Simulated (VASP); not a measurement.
# TiPd3 (Pm-3m) in VASP: further runs

Aim: see how the results for TiPd3 move with the level of theory and the settings. Levels: PBEsol, LDA. Tasks: single point.

All numbers are computed with VASP 6.6.1; they aren't measurements. Logs are shortened: lines on timing, memory, paths and dates and some standing lists are left out, and cuts for length are marked.

## (1) The cell of the first run

Symmetry: Pm-3m, No. 221, cubic system. The conventional cell has a = 3.768 Å, b = 3.768 Å, c = 3.768 Å, α = 90.00°, β = 90.00°, γ = 90.00°. Pd (site symmetry 4/mmm) has 8 Pd at 2.66 Å and 4 Ti at 2.66 Å within 3.5 Å. Ti (site symmetry m-3m) has 12 Pd at 2.66 Å within 3.5 Å.

## (2) Single point, PBEsol (13.38 Å³/atom)

Input file INCAR:

```
PREC = Accurate
ENCUT = 500
EDIFF = 1E-6
ISMEAR = -1
SIGMA = 0.05
LREAL = F
LASPH = T
NELM = 120
ALGO = Normal
ISIF = 2
LWAVE = F
LCHARG = F
GGA = PS
NBANDS = 29
GGA_COMPAT = F
```

Input file KPOINTS:

```
Automatic mesh
0
Gamma
  7 7 7
```

Input file POSCAR:

```
TiPd3
1.0
    3.7683720496      0.0000000000      0.0000000000
    0.0000000000      3.7683720496      0.0000000000
    0.0000000000      0.0000000000      3.7683720496
Pd Ti
3 1
Direct
    0.5000000000      0.5000000000      0.0000000000
    0.5000000000      0.0000000000      0.5000000000
    0.0000000000      0.5000000000      0.5000000000
    0.0000000000      0.0000000000      0.0000000000
```

Potentials or basis: VASP PAW PBE potentials, release 64 (Pd, Ti_sv).

Started as:

```bash
cat potpaw_PBE.64/Pd/POTCAR potpaw_PBE.64/Ti_sv/POTCAR > POTCAR
mpirun -np 1 vasp_std > vasp.out
```

OUTCAR:

```text
PREC = Accurate
   ENCUT = 500
   EDIFF = 1E-6
   ISMEAR = -1
   LREAL = F
   LASPH = T
   NELM = 120
   ISIF = 2
   GGA = PS

 ion  position               nearest neighbor table
   1  0.500  0.500  0.000-   2 2.66   3 2.66   4 2.66   2 2.66   3 2.66   2 2.66   4 2.66   2 2.66
                             3 2.66   4 2.66   3 2.66   4 2.66
   2  0.500  0.000  0.500-   1 2.66   3 2.66   4 2.66   1 2.66   4 2.66   1 2.66   3 2.66   1 2.66
                             3 2.66   4 2.66   4 2.66   3 2.66
   3  0.000  0.500  0.500-   1 2.66   2 2.66   4 2.66   1 2.66   4 2.66   2 2.66   4 2.66   4 2.66
                             1 2.66   2 2.66   1 2.66   2 2.66
   4  0.000  0.000  0.000-   1 2.66   2 2.66   3 2.66   2 2.66   3 2.66   1 2.66   3 2.66   3 2.66
                             1 2.66   2 2.66   2 2.66   1 2.66

  LATTYP: Found a simple cubic cell.
 ALAT       =     3.7683720496

  Lattice vectors:

 A1 = (   3.7683720496,   0.0000000000,   0.0000000000)
 A2 = (   0.0000000000,   3.7683720496,   0.0000000000)
 A3 = (   0.0000000000,   0.0000000000,   3.7683720496)

Analysis of symmetry for initial positions (statically):
=====================================================================
 Subroutine PRICEL returns:
 Original cell was already a primitive cell.

 Routine SETGRP: Setting up the symmetry group for a
 simple cubic supercell.

 Subroutine GETGRP returns: Found 48 space group operations
 (whereof 48 operations were pure point group operations)
 out of a pool of 48 trial point group operations.

The static configuration has the point symmetry O_h .

Analysis of symmetry for dynamics (positions and initial velocities):
=====================================================================
 Subroutine PRICEL returns:
 Original cell was already a primitive cell.

 Routine SETGRP: Setting up the symmetry group for a
 simple cubic supercell.

 Subroutine GETGRP returns: Found 48 space group operations
 (whereof 48 operations were pure point group operations)
 out of a pool of 48 trial point group operations.

The dynamic configuration has the point symmetry O_h .

 Subroutine INISYM returns: Found 48 space group operations
 (whereof 48 operations are pure point group operations),
 and found     1 'primitive' translations

----------------------------------------------------------------------------------------

                                     Primitive cell

  volume of cell :      53.5132

  direct lattice vectors                    reciprocal lattice vectors
     3.768372050  0.000000000  0.000000000     0.265366579  0.000000000  0.000000000
     0.000000000  3.768372050  0.000000000     0.000000000  0.265366579  0.000000000
     0.000000000  0.000000000  3.768372050     0.000000000  0.000000000  0.265366579

  length of vectors
     3.768372050  3.768372050  3.768372050     0.265366579  0.265366579  0.265366579

  position of ions in fractional coordinates (direct lattice)
     0.500000000  0.500000000  0.000000000
     0.500000000  0.000000000  0.500000000
     0.000000000  0.500000000  0.500000000
     0.000000000  0.000000000  0.000000000

  ion indices of the primitive-cell ions
   primitive index   ion index
                 1           1
                 2           2
                 3           3
                 4           4

----------------------------------------------------------------------------------------

 KPOINTS: Automatic mesh

Automatic generation of k-mesh.
 Grid dimensions read from file:
 generate k-points for:    7    7    7

 Generating k-lattice:

  Cartesian coordinates                     Fractional coordinates (reciprocal lattice)
     0.037909511  0.000000000  0.000000000     0.142857143  0.000000000  0.000000000
     0.000000000  0.037909511  0.000000000     0.000000000  0.142857143  0.000000000
     0.000000000  0.000000000  0.037909511     0.000000000  0.000000000  0.142857143

  Length of vectors
     0.037909511  0.037909511  0.037909511

  Shift w.r.t. Gamma in fractional coordinates (k-lattice)
     0.000000000  0.000000000  0.000000000

 Subroutine IBZKPT returns following result:
 ===========================================

 Found     20 irreducible k-points:

 Following reciprocal coordinates:
            Coordinates               Weight
  0.000000  0.000000  0.000000      1.000000
  0.142857  0.000000  0.000000      6.000000
  0.285714  0.000000  0.000000      6.000000
  0.428571  0.000000  0.000000      6.000000
  0.142857  0.142857  0.000000     12.000000
  0.285714  0.142857  0.000000     24.000000
[... 12 lines left out ...]
  0.428571  0.428571  0.285714     24.000000
  0.428571  0.428571  0.428571      8.000000
   k-points           NKPTS =     20   k-points in BZ     NKDIM =     20   number of bands    NBANDS=     29
   number of dos      NEDOS =    301   number of ions     NIONS =      4
   total plane-waves  NPLWV =  21952
   dimension x,y,z NGX =    28 NGY =   28 NGZ =   28
   dimension x,y,z NGXF=    56 NGYF=   56 NGZF=   56
   ions per type =               3   1
   NGX,Y,Z   is equivalent  to a cutoff of  12.35, 12.35, 12.35 a.u.
   NGXF,Y,Z  is equivalent  to a cutoff of  24.71, 24.71, 24.71 a.u.
 SYSTEM =  unknown system
   PREC   = accura    normal or accurate (medium, high low for compatibility)
   ISTART =      0    job   : 0-new  1-cont  2-samecut
   ICHARG =      2    charge: 1-file 2-atom 10-const
   ISPIN  =      1    spin polarized calculation?
   LNONCOLLINEAR =      F non collinear calculations
   LSORBIT =      F    spin-orbit coupling
   LASPH  =      T    aspherical Exc in radial PAW
   ENCUT  =  500.0 eV  36.75 Ry    6.06 a.u.   6.87  6.87  6.87*2*pi/ulx,y,z
   NELM   =    120;   NELMIN=  2; NELMDL= -5     # of ELM steps
   EDIFF  = 0.1E-05   stopping-criterion for ELM
   LREAL  =      F    real-space projection
   EDIFFG = 0.1E-04   stopping-criterion for IOM
   NSW    =      0    number of steps for IOM
   IBRION =     -1    ionic relax: 0-MD 1-quasi-New 2-CG
   NFREE  =      0    steps in history (QN), initial steepest desc. (CG)
   ISIF   =      2    stress and relaxation
   ISYM   =      2    0-nonsym 1-usesym 2-fastsym
   POTIM  = 0.5000    time-step for ionic-motion
   TEBEG  =    0.0;   TEEND  =   0.0 temperature during run
   PSTRESS=    0.0 pullay stress
   NELECT =      42.0000    total number of electrons
   NUPDOWN=      -1.0000    fix difference up-down
   EMIN   =  10.00;   EMAX   =-10.00  energy-range for DOS
   EFERMI =   0.00;   METHOD = LEGACY
   ISMEAR =    -1;   SIGMA  =   0.05  broadening in eV -4-tet -1-fermi 0-gaus
   EFERMI_NEDOS =   21; number of points for ismear=-14 and -15
   IALGO  =     38    algorithm
   IMIX   =      4    mixing-type and parameters
     AMIX     =   0.40;   BMIX     =  1.00
     AMIX_MAG =   1.60;   BMIX_MAG =  1.00
  volume/ion in A,a.u.               =      13.38        90.28
  Fermi-wavevector in a.u.,A,eV,Ry     =   1.510095  2.853665 31.026531  2.280386
  Thomas-Fermi vector in A             =   2.620330
   LORBIT       =      0    0 simple, 1 ext, 2 COOP (PROOUT), +10 PAW based schemes
   GGA     = PS    functional components
   LHFCALC =     F    Hartree Fock is set to
   AEXX    =    0.0000 exact exchange contribution
   IVDW    =     0    specifies the selected vdW correction
   LEPSILON=     F    determine dielectric tensor
   LRPA    =     F    only Hartree local field effects (RPA)
 non-spin polarized calculation
  energy-cutoff  :      500.00
  volume of cell :       53.51
 maximum number of plane-waves:      1376
 NGX is ok and might be reduce to    28
   NGX = 13   NGY = 13   NGZ = 13

 number of electron      41.9999978 magnetization

 Free energy of the ion-electron system (eV)
  ---------------------------------------------------
  ext. energy  EPLUGINS =         0.00000000
  ---------------------------------------------------
  free energy    TOTEN  =       -28.69562077 eV

  energy without entropy =      -28.68505714  energy(sigma->0) =      -28.69033895

 E-fermi :  12.3651     XC(G=0): -13.7506

 val. band max:       12.2525773504   @ k =   0.4286   0.0000   0.0000
 cond. band min:      12.4545304035   @ k =   0.4286   0.1429   0.0000
 fundamental gap:      0.2019530531
 Fermi energy:        12.3650613108

 k-point     1 :       0.0000    0.0000    0.0000
  band No.  band energies     occupation
      1     -45.5166      2.00000
      2     -21.8503      2.00000
      3     -21.8503      2.00000
      4     -21.8503      2.00000
      5       3.6431      2.00000
      6       5.2147      2.00000
[... 21 lines left out ...]
     28      14.8366      0.00000
     29      23.2068      0.00000

 k-point     2 :       0.1429    0.0000    0.0000
  band No.  band energies     occupation
      1     -45.5160      2.00000
      2     -21.8578      2.00000
      3     -21.8515      2.00000
      4     -21.8515      2.00000
      5       3.9141      2.00000
      6       5.3792      2.00000
[... 21 lines left out ...]
     28      16.2121      0.00000
     29      23.0711      0.00000

 k-point     3 :       0.2857    0.0000    0.0000
  band No.  band energies     occupation
      1     -45.5147      2.00000
      2     -21.8747      2.00000
      3     -21.8541      2.00000
      4     -21.8541      2.00000
      5       4.6615      2.00000
      6       5.8064      2.00000
[... 21 lines left out ...]
     28      18.1306      0.00000
     29      22.7141      0.00000

 k-point     4 :       0.4286    0.0000    0.0000
  band No.  band energies     occupation
      1     -45.5137      2.00000
      2     -21.8882      2.00000
      3     -21.8562      2.00000
      4     -21.8562      2.00000
      5       5.5419      2.00000
      6       6.2070      2.00000
[... 21 lines left out ...]
     28      20.1371      0.00000
     29      22.0457      0.00000

 k-point     5 :       0.1429    0.1429    0.0000
  band No.  band energies     occupation
      1     -45.5155      2.00000
      2     -21.8608      2.00000
      3     -21.8561      2.00000
      4     -21.8526      2.00000
      5       4.1727      2.00000
      6       5.5354      2.00000
[... 21 lines left out ...]
     28      17.0617      0.00000
     29      22.7870      0.00000
[... 382 lines left out ...]
     28      16.1850      0.00000
     29      20.8980      0.00000

 k-point    18 :       0.4286    0.2857    0.2857
  band No.  band energies     occupation
      1     -45.5128      2.00000
      2     -21.8778      2.00000
      3     -21.8713      2.00000
      4     -21.8650      2.00000
      5       5.8361      2.00000
      6       6.0970      2.00000
[... 21 lines left out ...]
     28      16.3599      0.00000
     29      19.8946      0.00000

 k-point    19 :       0.4286    0.4286    0.2857
  band No.  band energies     occupation
      1     -45.5127      2.00000
      2     -21.8750      2.00000
      3     -21.8729      2.00000
      4     -21.8665      2.00000
      5       5.8346      2.00000
      6       5.9140      2.00000
[... 21 lines left out ...]
     28      15.5133      0.00000
     29      20.1223      0.00000

 k-point    20 :       0.4286    0.4286    0.4286
  band No.  band energies     occupation
      1     -45.5129      2.00000
      2     -21.8718      2.00000
      3     -21.8696      2.00000
      4     -21.8696      2.00000
      5       5.5881      2.00000
      6       5.6793      2.00000
[... 21 lines left out ...]
     28      14.2524      0.00000
     29      19.9877      0.00000

------------------------ aborting loop because EDIFF is reached ----------------------------------------

  FORCE on cell =-STRESS in cart. coord.  units (eV):
  Direction    XX          YY          ZZ          XY          YZ          ZX
  --------------------------------------------------------------------------------------
  -------------------------------------------------------------------------------------
  Total        6.4752949      6.4752949      6.4752949      0.0000000      0.0000000     -0.0000000
  in kB      193.8691987    193.8691987    193.8691987      0.0000000      0.0000000     -0.0000000
  external PRESSURE =     193.8691987 kB  Pullay stress =       0.0000000 kB

 VOLUME and BASIS-vectors are now :
 -----------------------------------------------------------------------------
  energy-cutoff  :      500.00
  volume of cell :       53.51
      direct lattice vectors                 reciprocal lattice vectors
     3.768372050  0.000000000  0.000000000     0.265366579  0.000000000  0.000000000
     0.000000000  3.768372050  0.000000000     0.000000000  0.265366579  0.000000000
     0.000000000  0.000000000  3.768372050     0.000000000  0.000000000  0.265366579

 POSITION                                       TOTAL-FORCE (eV/Angst)
 -----------------------------------------------------------------------------------
      1.88419      1.88419      0.00000         0.000000      0.000000      0.000000
      1.88419      0.00000      1.88419         0.000000      0.000000      0.000000
      0.00000      1.88419      1.88419         0.000000      0.000000      0.000000
      0.00000      0.00000      0.00000         0.000000      0.000000      0.000000
 -----------------------------------------------------------------------------------
    total drift:                                0.000000      0.000000      0.000000

  FREE ENERGIE OF THE ION-ELECTRON SYSTEM (eV)
  ---------------------------------------------------
  free  energy   TOTEN  =       -28.6956207707 eV

  energy  without entropy=      -28.6850571380  energy(sigma->0) =      -28.69033895
```

Wall time 29 s (1 thread of AMD EPYC 7R43 (Zen 3), shared host); peak memory 0.14 GiB.

Results:

- Free energy: -28.6956 eV
- Pressure: 19.4 GPa
- Band gap on the k mesh: zero (bands 21 and 22 overlap by 1.40 eV)

Caveat: the PAW data sets were made with another functional, which shifts forces and pressure a little.

## (3) Single point, PBEsol (13.66 Å³/atom)

This run uses another cell than the first one, of 13.66 Å³/atom.

INCAR is that of step 2.

Input file KPOINTS:

```
regular mesh
0
Gamma
  7 7 7
```

Input file POSCAR:

```
TiPd3
1.0
    3.7943616436      0.0000000000      0.0000000000
    0.0000000000      3.7943616436      0.0000000000
    0.0000000000      0.0000000000      3.7943616436
Pd Ti
3 1
Direct
    0.5000000000      0.5000000000      0.0000000000
    0.5000000000      0.0000000000      0.5000000000
    0.0000000000      0.5000000000      0.5000000000
    0.0000000000      0.0000000000      0.0000000000
```

Potentials or basis: VASP PAW PBE potentials, release 64 (Pd, Ti_sv).

Started as:

```bash
cat potpaw_PBE.64/Pd/POTCAR potpaw_PBE.64/Ti_sv/POTCAR > POTCAR
mpirun -np 1 vasp_std > vasp.out
```

Run time: 30 s. Hardware: 1 thread of AMD EPYC 7R43 (Zen 3), shared host; peak memory 0.13 GiB.

The run converged. Its results:

| Item | Value |
| --- | --- |
| Free energy | -28.8102 eV |
| Pressure | 13.5 GPa |
| Band gap on the k mesh | zero (bands 21 and 22 overlap by 1.35 eV) |

Levels at points of the mesh, in eV from the Fermi level:
```
           k point  band 19  band 20  band 21  band 22  band 23  band 24
(0.00, 0.00, 0.00)    -0.62    -0.62     1.24     1.24     1.94     1.94
```

Caveat: the PAW data sets were made with another functional, which shifts forces and pressure a little.

## (4) Single point, PBEsol (14.49 Å³/atom)

This run uses another cell than the first one, of 14.49 Å³/atom.

Input file INCAR:

```
PREC = Accurate ; ENCUT = 500
EDIFF = 1E-6 ; ISMEAR = -1
SIGMA = 0.05 ; LREAL = False
LASPH = True ; NELM = 120
ALGO = Normal ; ISIF = 2
LWAVE = False ; LCHARG = False
GGA = PS ; NBANDS = 29
GGA_COMPAT = False
```

KPOINTS is that of step 3.

Input file POSCAR:

```
TiPd3
1.0
    3.8702689226      0.0000000000      0.0000000000
    0.0000000000      3.8702689226      0.0000000000
    0.0000000000      0.0000000000      3.8702689226
Pd Ti
3 1
Direct
    0.5000000000      0.5000000000      0.0000000000
    0.5000000000      0.0000000000      0.5000000000
    0.0000000000      0.5000000000      0.5000000000
    0.0000000000      0.0000000000      0.0000000000
```

Started as:

```bash
cat potpaw_PBE.64/Pd/POTCAR potpaw_PBE.64/Ti_sv/POTCAR > POTCAR
mpirun -np 1 vasp_std > vasp.out
```

It took 30 s on 1 thread of AMD EPYC 7R43 (Zen 3), shared host; peak memory 0.14 GiB.

It converged, with:

| Property | Result |
| --- | --- |
| Free energy | -28.9374 eV |
| Pressure | -0.6 GPa |
| Band gap on the k mesh | zero (bands 21 and 22 overlap by 1.21 eV) |

Levels at points of the mesh, in eV from the Fermi level:
| k point | band 17 | band 18 | band 19 | band 20 | band 21 | band 22 | band 23 | band 24 | band 25 | band 26 |
| --- | --- | --- | --- | --- | --- | --- | --- | --- | --- | --- |
| (0.00, 0.00, 0.00) | -1.13 | -0.63 | -0.63 | -0.63 | 1.13 | 1.13 | 1.77 | 1.77 | 1.77 | 2.39 |

Caveat: the PAW data sets were made with another functional, which shifts forces and pressure a little.

## (5) Single point, LDA

This run uses another cell than the first one, of 13.94 Å³/atom.

Input file INCAR:

```
PREC = Accurate
ENCUT = 500
EDIFF = 1E-6
ISMEAR = -1
SIGMA = 0.05
LREAL = False
LASPH = True
NELM = 120
ALGO = Normal
ISIF = 2
LWAVE = False
LCHARG = False
GGA = CA
NBANDS = 29
GGA_COMPAT = False
```

KPOINTS is that of step 4.

Input file POSCAR:

```
TiPd3
1.0
    3.8200000000      0.0000000000      0.0000000000
    0.0000000000      3.8200000000      0.0000000000
    0.0000000000      0.0000000000      3.8200000000
Pd Ti
3 1
Direct
    0.5000000000      0.5000000000      0.0000000000
    0.5000000000      0.0000000000      0.5000000000
    0.0000000000      0.5000000000      0.5000000000
    0.0000000000      0.0000000000      0.0000000000
```

Potentials or basis: VASP PAW LDA potentials, release 64 (Pd, Ti_sv).

Started as:

```bash
cat potpaw_LDA.64/Pd/POTCAR potpaw_LDA.64/Ti_sv/POTCAR > POTCAR
mpirun -np 1 vasp_std > vasp.out
```

It took 33 s on 1 thread of AMD EPYC 7R13, shared host; peak memory 0.12 GiB.

The run converged. Its results:

- Free energy: -30.8104 eV
- Pressure: 2.8 GPa
- Band gap on the k mesh: zero (bands 21 and 22 overlap by 1.29 eV)

Levels at points of the mesh, in eV from the Fermi level:
```tsv
k point	band 17	band 18	band 19	band 20	band 21	band 22	band 23	band 24	band 25	band 26
(0.00, 0.00, 0.00)	-1.14	-0.61	-0.61	-0.61	1.19	1.19	1.88	1.88	1.88	2.47
```

## (6) Overview

| level | potentials or basis | cell | gap on the mesh (eV) | pressure (GPa) |
| --- | --- | --- | --- | --- |
| PBEsol | VASP PAW PBE potentials, release 64 (Pd, Ti_sv) | a = 3.768 Å, 4 atoms | none | 19.4 |
| PBEsol | VASP PAW PBE potentials, release 64 (Pd, Ti_sv) | a = 3.794 Å, 4 atoms | none | 13.5 |
| PBEsol | VASP PAW PBE potentials, release 64 (Pd, Ti_sv) | a = 3.870 Å, 4 atoms | none | -0.6 |
| LDA | VASP PAW LDA potentials, release 64 (Pd, Ti_sv) | a = 3.820 Å, 4 atoms | none | 2.8 |

Alike in all rows: task single point; no spin polarisation; k mesh 7 × 7 × 7; cutoff (eV) 500; smearing fermi-dirac 0.05 eV.

Caveats: the PAW data sets were made with another functional, which shifts forces and pressure a little (at least some runs).

Absolute energies hang on the potentials; compare differences alone.
